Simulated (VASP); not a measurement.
# Settings for P: self-consistent run

P, Cm (no. 8), 4 atoms in the cell. RevPBE; PAW potentials P (PBE set). VASP 6.6.1. The cell is changed on purpose: last atom moved by 0.04 Å along z, cell strained by -1.0% along z.

Wanted: energy within 0.5 meV/atom; forces within 0.003 eV/Å.

What the run is for: forces; Accuracy asked: tight.

POSCAR:
```
P
1.0
    1.6477431241     -5.4650377251      0.0000000000
    1.6477431241      5.4650377251      0.0000000000
    0.0000000000      0.0000000000      4.4981992341
P
4
Direct
    0.9041431300      0.0958568700      0.5888151700
    0.0958568700      0.9041431300      0.4111848300
    0.5958568700      0.4041431300      0.0888151700
    0.4041431300      0.5958568700      0.9199883500
```

The series start from Plane-wave cutoff (eV): 330; k-point mesh: 7 × 7 × 5; Precision mode (PREC): Accurate; Electronic threshold (eV): 1e-6; Bands in all (NBANDS): 22; Aspherical gradient terms in the spheres (LASPH): yes; Electronic algorithm: ALGO=Normal; Placing of the Fermi level (EFERMI): EFERMI=MIDGAP; Support grid and gradient cutoff: ADDGRID=False GGA_COMPAT=False. Each series keeps the choices made before it, and each single choice may use up half of a tolerance.

## Plane-wave cutoff (eV)

| Plane-wave cutoff (eV) | Energy less reference (meV/atom) | Forces, largest deviation (eV/Å) | SCF iterations | Time (s) |
|---|---|---|---|---|
| 200 | 41.32 | 0.0642 | 13 | 15 |
| 260 | 11.00 | 0.0262 | 13 | 17 |
| 290 | 5.69 | 0.0151 | 13 | 22 |
| 330 | 2.05 | 0.0077 | 13 | 29 |
| 380 | 0.59 | 0.0034 | 13 | 32 |
| 450 | 0.34 | 0.0022 | 13 | 38 |
| 540 | 0.21 | 0.0010 | 13 | 67 |
| 680 (reference) | 0.00 | 0.0000 | 13 | 81 |

Chosen: 540, the loosest value from which every tighter one stays within half of the tolerance.

## k-point mesh

| k-point mesh | Energy less reference (meV/atom) | Forces, largest deviation (eV/Å) | SCF iterations | Time (s) |
|---|---|---|---|---|
| 2 × 2 × 2 | 297.77 | 0.7923 | 13 | 9.5 |
| 3 × 3 × 2 | 61.35 | 0.3164 | 13 | 11 |
| 4 × 4 × 3 | 31.25 | 0.0834 | 13 | 19 |
| 5 × 5 × 3 | 16.12 | 0.0674 | 13 | 24 |
| 6 × 6 × 4 | 4.33 | 0.0316 | 13 | 45 |
| 7 × 7 × 5 | 1.78 | 0.0214 | 13 | 67 |
| 9 × 9 × 6 | 0.59 | 0.0096 | 13 | 124 |
| 11 × 11 × 8 | 0.11 | 0.0026 | 13 | 222 |
| 14 × 14 × 10 (reference) | 0.00 | 0.0000 | 13 | 397 |

Chosen: 14 × 14 × 10; the next looser run is off by more than half of the tolerance, so convergence isn't shown beyond this value.

## Precision mode (PREC)

| Precision mode (PREC) | Energy less reference (meV/atom) | Forces, largest deviation (eV/Å) | SCF iterations | Time (s) |
|---|---|---|---|---|
| SingleN | -0.14 | 0.0009 | 13 | 146 |
| Normal | 0.00 | 0.0003 | 13 | 156 |
| Accurate (reference) | 0.00 | 0.0000 | 13 | 397 |

Chosen: SingleN.

## Electronic threshold (eV)

| Electronic threshold (eV) | Energy less reference (meV/atom) | Forces, largest deviation (eV/Å) | SCF iterations | Time (s) |
|---|---|---|---|---|
| 0.001 | 0.04 | 0.0019 | 9 | 109 |
| 0.0001 | 0.00 | 0.0006 | 11 | 135 |
| 1e-5 | 0.00 | 0.0001 | 12 | 138 |
| 1e-6 | 0.00 | 0.0001 | 13 | 146 |
| 1e-7 | 0.00 | 0.0000 | 14 | 165 |
| 1e-8 (reference) | 0.00 | 0.0000 | 16 | 192 |

Chosen: 0.0001.

## Bands in all (NBANDS)

| Bands in all (NBANDS) | Energy less reference (meV/atom) | Forces, largest deviation (eV/Å) | SCF iterations | Time (s) |
|---|---|---|---|---|
| 11 | 0.01 | 0.0031 | 10 | 60 |
| 12 | 0.01 | 0.0028 | 10 | 64 |
| 14 | 0.01 | 0.0025 | 10 | 74 |
| 16 | 0.00 | 0.0013 | 11 | 99 |
| 22 | 0.00 | 0.0006 | 11 | 135 |
| 34 (reference) | 0.00 | 0.0000 | 11 | 213 |

Chosen: 16.

## Aspherical gradient terms in the spheres (LASPH)

| Aspherical gradient terms in the spheres (LASPH) | Energy less reference (meV/atom) | Forces, largest deviation (eV/Å) | SCF iterations | Time (s) |
|---|---|---|---|---|
| yes | 0.00 | 0.0000 | 11 | 99 |
| no | 5.97 | 0.0051 | 11 | 102 |

Chosen: yes; no other choice that stays within half of the tolerance saves 30 % of the time.

## Electronic algorithm

| Electronic algorithm | Energy less reference (meV/atom) | Forces, largest deviation (eV/Å) | SCF iterations | Time (s) |
|---|---|---|---|---|
| ALGO=Normal | 0.00 | 0.0000 | 11 | 99 |
| ALGO=Fast | 0.01 | 0.0064 | 10 | 102 |
| ALGO=VeryFast | 0.03 | 0.0052 | 16 | 139 |
| ALGO=All ISEARCH=1 | 0.00 | 0.0020 | 11 | 93 |
| ALGO=All ISEARCH=0 | 0.00 | 0.0020 | 11 | 94 |
| ALGO=Damped TIME=0.4 | 0.01 | 0.0015 | 19 | 139 |
| ALGO=Damped TIME=0.1 | 0.04 | 0.0017 | 33 | 206 |
| ALGO=Old Fast | 0.00 | 0.0046 | 10 | 100 |

Chosen: ALGO=Normal.

All of these runs have EDIFF = 0.0001, as chosen above.

## Placing of the Fermi level (EFERMI)

| Placing of the Fermi level (EFERMI) | Energy less reference (meV/atom) | Forces, largest deviation (eV/Å) | SCF iterations | Time (s) |
|---|---|---|---|---|
| EFERMI=MIDGAP | 0.00 | 0.0000 | 11 | 99 |
| EFERMI=LEGACY | 0.00 | 0.0000 | 11 | 102 |

Chosen: EFERMI=MIDGAP.

## Support grid and gradient cutoff

| Support grid and gradient cutoff | Energy less reference (meV/atom) | Forces, largest deviation (eV/Å) | SCF iterations | Time (s) |
|---|---|---|---|---|
| ADDGRID=False GGA_COMPAT=False | 0.00 | 0.0000 | 11 | 99 |
| ADDGRID=True GGA_COMPAT=False | 0.06 | 0.0012 | 11 | 101 |
| ADDGRID=False GGA_COMPAT=True | 0.02 | 0.0003 | 11 | 101 |

Chosen: ADDGRID=False GGA_COMPAT=False.

## All choices together

| Input | Energy less reference (meV/atom) | Forces, largest deviation (eV/Å) | Time (s) |
|---|---|---|---|
| the program's defaults (naive) | 49.60 | 0.0305 | 1.9 |
| chosen settings | 0.08 | 0.0029 | 99 |
| reference settings throughout | 0.00 | 0.0000 | 1088 |

The chosen settings stay within the tolerance of the reference run, but the reference itself isn't shown to be converged in: k-point mesh.

## The input

INCAR:
```
SYSTEM = P
ADDGRID  = .False.      
ALGO     = Normal         ! electronic algorithm
EDIFF    = 1E-4           ! SCF threshold, eV
EFERMI   = MIDGAP       
ENCUT    = 540            ! plane-wave cutoff, eV
GGA      = RE             ! functional
GGA_COMPAT= .False.      
ISIF     = 2              ! what is computed and relaxed
ISMEAR   = 0              ! smearing method
KPAR     = 2            
LASPH    = .True.         ! aspherical terms in the spheres
LCHARG   = .False.        ! write CHGCAR
LREAL    = .False.        ! projectors in reciprocal space
LWAVE    = .False.        ! write WAVECAR
NBANDS   = 16             ! bands
NELM     = 120            ! most SCF steps
PREC     = SingleN        ! precision mode
SIGMA    = 0.03           ! smearing width, eV
```

KPOINTS:
```
Automatic mesh
0
Gamma
  14 14 10
  0 0 0
```

Commands:
```
cat potpaw_PBE.64/P/POTCAR > POTCAR
mpirun -np 2 vasp_std > vasp.out
```

The chosen input took VASP 6.6.1 99 s on 2 cores (AMD EPYC 9R45 (Zen 5)), a shared host.

## An input that fails: smearing far too wide

It runs to its end, but against the unchanged starting input it is off by 34.21 meV/atom in the energy, 0.0979 eV/Å in the forces.

Changes against the starting input:
```
- ISMEAR = 0
- SIGMA = 0.03
- NELM = 120
+ ISMEAR = 1
+ SIGMA = 2.0
+ NELM = 83
```
